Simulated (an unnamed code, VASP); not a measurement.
**H13C10 (amorphous poly(phenylene vinylene) with methane at 250 K): VASP beside the unnamed code**

Aim: how closely do two programs agree when they are given the same cell, functional and k mesh? Of the first pair: The structure shown is the start of the unnamed-code relaxation below; VASP solves that cell, so the two are compared at the walk's first step.

Program: the unnamed code. Level of theory: plane waves, with VASP 6.6.1 beside it; LDA. Results are calculated unless marked as measured.

### 1. The starting structure

The cell holds 138 atoms: 60 C and 78 H. Its edges and angles: a = 10.319 Å, b = 10.695 Å, c = 11.660 Å, α = 91.3°, β = 93.0°, γ = 87.4°. As first built, before any earlier steps moved the atoms or strained the cell (in the runner's words): 3 poly(phenylene vinylene) chains of 2 units, 6 methane placed at random, at 0.92 g/cm^3; overlaps pushed apart, then 20 ps at 800 K with MMFF94 bonds, angles, torsions, charges and radii (Halgren, J. Comput. Chem. 17, 490 (1996)) in harmonic and 12-6 forms; charges of ions scaled by 0.8. Snapshot after 30 ps at 250 K and fixed volume.

### 2. The unnamed code: relaxation, LDA

The unnamed code runs on its default PAW (the set named soft_2) files.

The two programs are compared at the cell with which this relaxation starts, whose forces are those of its first step.

The input, input.yaml:

```yaml
crystal:
  lattice:
    - [10.31231, 0.23955, -0.28439]
    - [0.23955, 10.69165, -0.11935]
    - [-0.28439, -0.11935, 11.65621]
  atoms:
    - { symbol: C, position: [0.95067, 0.46452, 0.91772] }
    - { symbol: C, position: [0.96804, 0.4236, 0.04098] }
    - { symbol: C, position: [0.00182, 0.50803, 0.13214] }
    - { symbol: C, position: [0.02567, 0.46724, 0.2458] }
    - { symbol: C, position: [0.01583, 0.3389, 0.27293] }
    - { symbol: C, position: [0.9762, 0.25548, 0.18199] }
    - { symbol: C, position: [0.954, 0.29655, 0.06892] }
    - { symbol: C, position: [0.0453, 0.28808, 0.38771] }
    - { symbol: C, position: [0.11681, 0.34282, 0.47572] }
    - { symbol: C, position: [0.14234, 0.2912, 0.59086] }
    - { symbol: C, position: [0.24047, 0.34145, 0.66706] }
    - { symbol: C, position: [0.26375, 0.29764, 0.77932] }
    - { symbol: C, position: [0.18927, 0.20106, 0.82115] }
    - { symbol: C, position: [0.09253, 0.14975, 0.74447] }
    - { symbol: C, position: [0.06902, 0.19368, 0.6325] }
    - { symbol: C, position: [0.20434, 0.15364, 0.93906] }
    - { symbol: C, position: [0.28083, 0.19836, 0.02814] }
    - { symbol: C, position: [0.27845, 0.15257, 0.14873] }
    - { symbol: H, position: [0.02541, 0.41438, 0.86385] }
    - { symbol: H, position: [0.85266, 0.44094, 0.87824] }
    - { symbol: H, position: [0.96096, 0.56807, 0.90977] }
    - { symbol: H, position: [0.01016, 0.60952, 0.11353] }
    - { symbol: H, position: [0.05173, 0.5373, 0.31499] }
    - { symbol: H, position: [0.96757, 0.15442, 0.20212] }
    - { symbol: H, position: [0.9272, 0.22837, 0.99846] }
    - { symbol: H, position: [0.00901, 0.1924, 0.40049] }
    - { symbol: H, position: [0.16102, 0.43449, 0.46075] }
    - { symbol: H, position: [0.2995, 0.41832, 0.6368] }
    - { symbol: H, position: [0.341, 0.34048, 0.83634] }
    - { symbol: H, position: [0.03247, 0.07436, 0.77576] }
[... 102 atom lines left out ...]
    - { symbol: H, position: [0.18856, 0.5812, 0.86205] }
    - { symbol: C, position: [0.37724, 0.43283, 0.31419] }
    - { symbol: H, position: [0.44197, 0.38894, 0.24869] }
    - { symbol: H, position: [0.36453, 0.36538, 0.38455] }
    - { symbol: H, position: [0.27979, 0.45695, 0.27126] }
    - { symbol: H, position: [0.42174, 0.51973, 0.35087] }
kpoints:
  mp_grid: { grid: [1, 1, 1] }
hamiltonian:
  xc: lda
scf:
  occupations: { method: gaussian, width: 0.05 }
output:
  forces: true
  eigenvalues: true
  stress: true
relax:
  f_tol: 0.05
  max_steps: 70
```

The run is started by

```bash
$ dft run input.yaml --threads 4 --pin off --max-ram 8192MiB --backend cpu --events-out ev --progress --plain --runs-dir out
```

Numbers of over 12 decimals in the logs are rounded to 6 here.

The program printed:

```text
Warning: output.stress: scf.convergence.dr2_threshold = 1e-7 eV (the SCF's general default) is looser than the 1.08e-8 eV advised for a printed stress (1e-10 eV for each atom of the cell: 138, of which 108 are counted). What an SCF threshold leaves in a stress goes as its square root, and in the free energy as the threshold itself, and one threshold admits the most on a small cell: [figures from the program's tests c [...]
Engine: dft, x86_64-unknown-linux-gnu
Pseudopotentials: kind: paw
Pseudopotential: C, paw, valence charge 4, recommended cutoff 420 eV (normal), C.paw
Pseudopotential: H, paw, valence charge 1, recommended cutoff 420 eV (normal), H.paw
Functional definition: SPW92
  exchange = slater_x
  correlation = pw_c
Crystal: 138 atoms, lattice volume = 1283.498 Å³
Basis set: ecut = 420 eV, 25117 PW (Γ)
Bands: 297, of which v1, the nominal top of the filled ones, is band 159 counted from 1 (158 counted from 0)
Symmetry: 1 space group operations
Space group: P1 (ITA 1), of the structure as read, at distance tolerance 1.1e-4 Å
k-points: 1
Non-local potential: C, projectors of the file, l = 0: 2, l = 1: 2, l = 2: 1
Non-local potential: H, projectors of the file, l = 0: 2, l = 1: 1
PAW form: soft (Blöchl's): semilocal exchange-correlation on the pseudo side does not see the compensation charge
PAW frozen core: C, regenerated for the run's functional, and the local potential with it (the file was generated under x = pbe(κ = 0.804, μ = 0.219515), c = pbe(β = 0.066725))
PAW one-centre angular grid: C, 110 points (default); XC on 64 Gauss nodes
PAW one-centre angular grid: H, 110 points (default); XC on 64 Gauss nodes
Initial density: superposition of atomic densities (neutral atoms: chi_scale 0, normalization atom), corrected by the library's trained network
Initial wavefunctions: pseudopotential atomic-orbital guess
Functional: x = slater, c = lda
SCF iter   1: F=—  HF=-15798.377810 eV  |F-HF|=—  |Δ(HF+E_count)|=         —  Δρ=8.62e-3  dr2=6.88e-1  ethr=1.77e-3  ⟨swp⟩=5.0  Hψ=1204  notcnv=0  defer=120
preconditioner: auto → Resta (q_TF=auto, 2.162 Å⁻¹)  ε∞=2.6  [insulator: Δε(μ)=2.162 eV  Ē_g=14.668 eV  σ=0.050 eV  W_gap=1.00  n_scr=218 (ndim 8)  ℏωp=18.5 eV  f_vac=0.114  D(μ)=0.00/eV (n_scr^D=0)  ε∞_Penn≈2.6]
SCF iter   2: F=—  HF=-15798.184971 eV  |F-HF|=—  |Δ(HF+E_count)|=   1.93e-1  Δρ=3.92e-3  dr2=1.34e-1  ethr=2.16e-4  ⟨swp⟩=3.0  Hψ=476  notcnv=0  defer=127
SCF iter   3: F=—  HF=-15798.144777 eV  |F-HF|=—  |Δ(HF+E_count)|=   4.02e-2  Δρ=1.03e-3  dr2=1.90e-2  ethr=4.20e-5  ⟨swp⟩=2.0  Hψ=272  notcnv=0  defer=127
SCF iter   4: F=—  HF=-15798.142272 eV  |F-HF|=—  |Δ(HF+E_count)|=   2.51e-3  Δρ=3.18e-4  dr2=1.80e-3  ethr=5.96e-6  ⟨swp⟩=2.0  Hψ=446  notcnv=0  defer=134
SCF iter   5: F=—  HF=-15798.142254 eV  |F-HF|=—  |Δ(HF+E_count)|=   1.81e-5  Δρ=1.30e-4  dr2=2.64e-4  ethr=5.65e-7  ⟨swp⟩=2.0  Hψ=316  notcnv=0  defer=134
SCF iter   6: F=-15798.142274 eV  HF=-15798.142279 eV  |F-HF|=5.77e-6  |Δ(HF+E_count)|=   2.57e-5  Δρ=4.78e-5  dr2=4.02e-5  ethr=1.97e-8  ⟨swp⟩=15.0  Hψ=2127  notcnv=0
SCF 1 converged in 6 iterations: F = -15798.142274 eV  dr2 = 4.02e-5
  greatest PAW one-centre occupation: 0.663 electrons in one spin orbital (limit 2), on the C atom at site 47 (counted from 0), in its partial waves of l = 0
relax step   1: F+E_penalty+E_count = -15798.14227356 eV  Δ(F+E_penalty+E_count) = +0.000e0 eV  max|allowed force component| = 6.671e-1 eV/Å  Δτ_max = 0.0000 Å  (6 SCF iters, dr2 threshold 6.25e-5 eV, accepted)
Initial density: handed on by an earlier stage of this run
Initial wavefunctions: those handed on with the density
iter 1 solved again at ethr=7.16e-4 eV; its pass at ethr=3.10e-3 eV (dr2=2.28e0 eV) is discarded
SCF iter   1: F=—  HF=-15800.214565 eV  |F-HF|=—  |Δ(HF+E_count)|=         —  Δρ=1.74e-2  dr2=2.36e0  ethr=7.16e-4  ⟨swp⟩=1.0  Hψ=1027  notcnv=0  defer=134
[...]
- { symbol: H, position: [0.990388, 0.156431, 0.575112] }
    - { symbol: H, position: [0.137021, 0.079847, 0.948857] }
    - { symbol: H, position: [0.338177, 0.278518, 0.00456829] }
    - { symbol: H, position: [0.373743, 0.128075, 0.172783] }
    - { symbol: H, position: [0.235802, 0.227302, 0.194510] }
    - { symbol: H, position: [0.214455, 0.071736, 0.141211] }
    - { symbol: C, position: [0.561830, 0.882199, 0.014048] }
    - { symbol: C, position: [0.578940, 0.823597, 0.128308] }
    - { symbol: C, position: [0.677669, 0.733344, 0.152615] }
    - { symbol: C, position: [0.687281, 0.672624, 0.256282] }
    - { symbol: C, position: [0.600621, 0.702694, 0.341991] }
    - { symbol: C, position: [0.503154, 0.794725, 0.318187] }
    - { symbol: C, position: [0.492328, 0.853077, 0.213556] }
    - { symbol: C, position: [0.610539, 0.637615, 0.449564] }
    - { symbol: C, position: [0.567420, 0.681505, 0.550339] }
    - { symbol: C, position: [0.573227, 0.609729, 0.654034] }
    - { symbol: C, position: [0.589908, 0.668166, 0.761821] }
    - { symbol: C, position: [0.603036, 0.598641, 0.860344] }
    - { symbol: C, position: [0.597153, 0.468476, 0.856859] }
    - { symbol: C, position: [0.575795, 0.410691, 0.749199] }
    - { symbol: C, position: [0.564767, 0.479301, 0.650459] }
    - { symbol: C, position: [0.614096, 0.401206, 0.963304] }
    - { symbol: C, position: [0.605793, 0.278228, 0.978417] }
    - { symbol: C, position: [0.627065, 0.217650, 0.090534] }
    - { symbol: H, position: [0.513745, 0.976235, 0.019150] }
    - { symbol: H, position: [0.654897, 0.889562, 0.972789] }
    - { symbol: H, position: [0.499441, 0.826032, 0.954520] }
    - { symbol: H, position: [0.749379, 0.710444, 0.088254] }
    - { symbol: H, position: [0.765435, 0.601159, 0.272517] }
    - { symbol: H, position: [0.432263, 0.818416, 0.382971] }
    - { symbol: H, position: [0.412371, 0.922305, 0.195954] }
    - { symbol: H, position: [0.660472, 0.544574, 0.447625] }
    - { symbol: H, position: [0.530473, 0.779470, 0.557389] }
    - { symbol: H, position: [0.596264, 0.770151, 0.767170] }
    - { symbol: H, position: [0.618374, 0.645468, 0.944247] }
    - { symbol: H, position: [0.566936, 0.309008, 0.742987] }
    - { symbol: H, position: [0.547384, 0.431919, 0.567152] }
    - { symbol: H, position: [0.637217, 0.459871, 0.039749] }
    - { symbol: H, position: [0.581868, 0.216714, 0.904152] }
    - { symbol: H, position: [0.542816, 0.163918, 0.111627] }
    - { symbol: H, position: [0.710670, 0.148902, 0.091026] }
    - { symbol: H, position: [0.646781, 0.286166, 0.160501] }
    - { symbol: C, position: [0.172112, 0.776578, 0.500691] }
    - { symbol: C, position: [0.109611, 0.814088, 0.388325] }
    - { symbol: C, position: [-0.00167847, 0.892529, 0.381963] }
    - { symbol: C, position: [0.941504, 0.928422, 0.277165] }
    - { symbol: C, position: [0.993720, 0.887673, 0.173970] }
    - { symbol: C, position: [0.106561, 0.810036, 0.180717] }
[...]
- { symbol: C, position: [0.560754, 0.081615, 0.533147] }
    - { symbol: C, position: [0.479277, 0.101718, 0.427304] }
[...]
- { symbol: C, position: [0.918012, 0.551005, 0.604354] }
[...]
- { symbol: C, position: [0.351233, 0.590500, 0.066262] }
[...]
- { symbol: C, position: [0.382281, 0.947804, 0.737743] }
[...]
- { symbol: C, position: [0.721328, 0.314875, 0.396839] }
[...]
- { symbol: C, position: [0.218063, 0.645346, 0.790153] }
    - { symbol: H, position: [0.204264, 0.743429, 0.819048] }
    - { symbol: H, position: [0.322129, 0.624259, 0.778932] }
    - { symbol: H, position: [0.162765, 0.630835, 0.708153] }
    - { symbol: H, position: [0.183969, 0.582477, 0.854368] }
    - { symbol: C, position: [0.377459, 0.429872, 0.313443] }
    - { symbol: H, position: [0.439514, 0.388443, 0.247269] }
    - { symbol: H, position: [0.365530, 0.361219, 0.380661] }
    - { symbol: H, position: [0.281296, 0.455877, 0.273381] }
    - { symbol: H, position: [0.422747, 0.513373, 0.351427] }
```

Wall time 21 s (4 threads of AMD EPYC 9R45 (Zen 5), shared host); peak memory 1.3 GiB.

Reading the cycles: dr2 is the Hartree energy of the density residual (eV), the measure of convergence; HF is the Harris–Foulkes estimate of the energy, which meets the free energy F at convergence.

### 3. VASP: single point, LDA, start cell, pair 1

The same cell, functional (in two slightly different forms), mesh and smearing now go to VASP, with its own data sets.

Lines of VASP's logs that name or quote its potential files are left out.

The input, INCAR:

```
SYSTEM = H13C10
PREC = Accurate
ENCUT = 520
EDIFF = 1E-06
NELM = 120
ISMEAR = 0
SIGMA = 0.05
LREAL = Auto
ALGO = Normal
GGA = PW92
NBANDS = 255
LORBIT = 11
LWAVE = .FALSE.
LCHARG = .FALSE.
ISIF = 2
LASPH = .TRUE.
GGA_COMPAT = .FALSE.
EFERMI = MIDGAP
```

The input, POSCAR:

```
H13C10
1.0
   10.3123100000      0.2395500000     -0.2843900000
    0.2395500000     10.6916500000     -0.1193500000
   -0.2843900000     -0.1193500000     11.6562100000
C H
60 78
Direct
    0.9506709476      0.4645210325      0.9177169849
    0.9680353110      0.4236014039      0.0409787049
    0.0018212877      0.5080258531      0.1321399358
    0.0256658758      0.4672419731      0.2457972572
    0.0158292319      0.3388983464      0.2729316985
    0.9761980146      0.2554771487      0.1819898707
    0.9540016596      0.2965486197      0.0689161923
    0.0453005002      0.2880773146      0.3877130763
    0.1168088295      0.3428185604      0.4757236407
    0.1423423636      0.2912012190      0.5908640639
    0.2404709532      0.3414542463      0.6670641743
    0.2637461585      0.2976370882      0.7793210449
    0.1892653992      0.2010602649      0.8211521352
    0.0925347201      0.1497510394      0.7444691487
    0.0690224145      0.1936795981      0.6324993239
    0.2043436376      0.1536363403      0.9390573595
    0.2808281182      0.1983591375      0.0281428416
    0.2784485642      0.1525721716      0.1487273716
    0.5563012689      0.8867399183      0.0048162248
    0.5766321108      0.8278096427      0.1213505494
    0.6800799489      0.7387042120      0.1464603232
    0.6910891711      0.6763140788      0.2518963655
    0.6015474137      0.7044047103      0.3389133150
    0.5000823175      0.7960100417      0.3146667921
    0.4872907848      0.8550769491      0.2079092655
    0.6118139907      0.6377163219      0.4482593591
    0.5654389327      0.6814889200      0.5504139751
    0.5714867798      0.6080890962      0.6558478750
    0.5883269922      0.6677130338      0.7657125141
    0.6016340795      0.5969007297      0.8661510747
[... 102 atom lines left out ...]
    0.1558525330      0.6260983953      0.7126885793
    0.1885639837      0.5812025944      0.8620462604
    0.4419722806      0.3889396861      0.2486925380
    0.3645289817      0.3653760575      0.3845483248
    0.2797901013      0.4569501997      0.2712636880
    0.4217369292      0.5197278971      0.3508659581
```

The input, KPOINTS:

```
Automatic mesh
0
Gamma
1 1 1
0 0 0
```

The projector-augmented-wave data sets are C and H (LDA family, release 64).

The run is started by

```bash
$ export OMP_NUM_THREADS=3
$ mpirun -np 1 vasp_gam
```

The program printed:

```text
[banner, memory and clock lines left out]
running    1 mpi-ranks, on    1 nodes
[...]
Offloading initialized ...    1 GPUs detected
[...]
|                                                                             |
|               ----> ADVICE to this user running VASP <----                  |
|                                                                             |
|     You enforced a specific xc type in the INCAR file but a different       |
|     [... a line on the potential file left out ...]
|     I HOPE YOU KNOW WHAT YOU ARE DOING!                                     |
|                                                                             |

 LDA part: xc-table for (Slater(with rela. corr.)+PW92), standard interpolation
 POSCAR, INCAR and KPOINTS ok, starting setup
[...]
entering main loop
       N       E                     dE             d eps       ncg     rms          rms(c)
DAV:   1     0.178093721626E+04    0.17809E+04   -0.16091E+05   518   0.115E+03
DAV:   2    -0.730020458194E+03   -0.25110E+04   -0.23637E+04   637   0.260E+02
DAV:   3    -0.958922023175E+03   -0.22890E+03   -0.22646E+03   636   0.780E+01
DAV:   4    -0.964979191477E+03   -0.60572E+01   -0.60382E+01   660   0.146E+01
[...]
DAV:  15    -0.880588048705E+03    0.58402E-05   -0.22322E-05   612   0.133E-02    0.619E-03
DAV:  16    -0.880588046073E+03    0.26326E-05   -0.63036E-06   652   0.881E-03    0.456E-03
DAV:  17    -0.880588045126E+03    0.94709E-06   -0.31535E-06   588   0.640E-03
   1 F= -.88058805E+03 E0= -.88058805E+03  d E =0.000000E+00
```

Parts of OUTCAR (step 3):

```text
  FREE ENERGIE OF THE ION-ELECTRON SYSTEM (eV)
  ---------------------------------------------------
  free  energy   TOTEN  =      -880.5880451257 eV

  energy  without entropy=     -880.5880451257  energy(sigma->0) =     -880.58804513
```

The run ends at a pressure of -6.69 GPa, with forces up to 0.65 eV/Å.

[end of part 1 of 2]

[Lines on the potential files, build, host, timing and source positions are cut from VASP's logs without a mark.]

[Logs are printed without paths, hosts, clocks, repeated set-up lines and the standing remarks that a program may print on its own settings, such as how far it seeks lower states.]

[Hosts, paths, dates, database ids (printed as entryN), source tags and the programs' standing remarks are cut or masked in the printed files.]

[VASP runs that did not converge can be left out without a line of their own.]

[The MMFF94 radii named for the starting cell were scaled by 0.96; in molecules described by MMFF94, hydrogen bound to N, O or S took a small fixed 12-6 site in their place.]
